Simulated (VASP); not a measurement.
# KI: relaxation of the cell

KI, Fm-3m (no. 225), 2 atoms in the cell. PBEsol; PAW potentials I, K_sv (PBE set).

## Input

INCAR.step1:
```
ALGO     = Normal         # electronic algorithm
EDIFF    = 1E-8           # SCF threshold, eV
EDIFFG   = -0.005         # ionic threshold
ENCUT    = 470            # plane-wave cutoff, eV
GGA      = PS             # functional
IBRION   = 2              # ionic algorithm
ISIF     = 3              # what is computed and relaxed
ISMEAR   = 0              # smearing method
KPAR     = 2            
LASPH    = True           # aspherical terms in the spheres
LCHARG   = False          # write CHGCAR
LREAL    = False          # projectors in reciprocal space
LWAVE    = False          # write WAVECAR
NELM     = 120            # most SCF steps
NSW      = 60             # ionic steps
PREC     = Accurate       # precision mode
SIGMA    = 0.02           # smearing width, eV
```

INCAR.step2, as INCAR.step1 but for:
```
- EDIFFG = -0.005
- IBRION = 2
+ EDIFFG = -0.001
+ IBRION = 1
```

KPOINTS:
```
k-points
0
Gamma
  8 8 8
```

POSCAR.step1:
```
KI
1.0
    0.0000000000      3.5327750000      3.5327750000
    3.5327750000      0.0000000000      3.5327750000
    3.5327750000      3.5327750000      0.0000000000
I K
1 1
Direct
    0.5000000000      0.5000000000      0.5000000000
    0.0000000000      0.0000000000      0.0000000000
```

Commands (each step's output is kept before the next begins):
```
cat potpaw_PBE.64/I/POTCAR potpaw_PBE.64/K_sv/POTCAR > POTCAR
cp INCAR.step1 INCAR
cp POSCAR.step1 POSCAR
mpirun -np 2 vasp_std > vasp.out
cp CONTCAR POSCAR
cp INCAR.step2 INCAR
mpirun -np 2 vasp_std > vasp.out
```

## Result

- Volume (A^3): 86.304
- Pressure left (GPa): 0.00
- Ionic steps: 5
- SCF steps in all: 60

Ionic steps (each pass sets up its plane waves anew for its first cell):

| Pass | Step | Energy (eV) | Volume (A^3/atom) | Pressure (GPa) | SCF steps |
|---|---|---|---|---|---|
| 1 | 1 | -5.81462 | 44.0908 | -0.25 | 15 |
| 1 | 2 | -5.81569 | 43.6511 | -0.14 | 11 |
| 1 | 3 | -5.81615 | 43.1631 | -0.01 | 11 |
| 2 | 4 | -5.81602 | 43.1631 | -0.01 | 15 |
| 2 | 5 | -5.81602 | 43.1522 | -0.00 | 8 |

The volume after each pass is 43.1631, 43.1522 A^3/atom.

VASP 6.6.1 took 41 s on 2 cores (Intel Xeon 6975P-C (Granite Rapids)), a shared host.
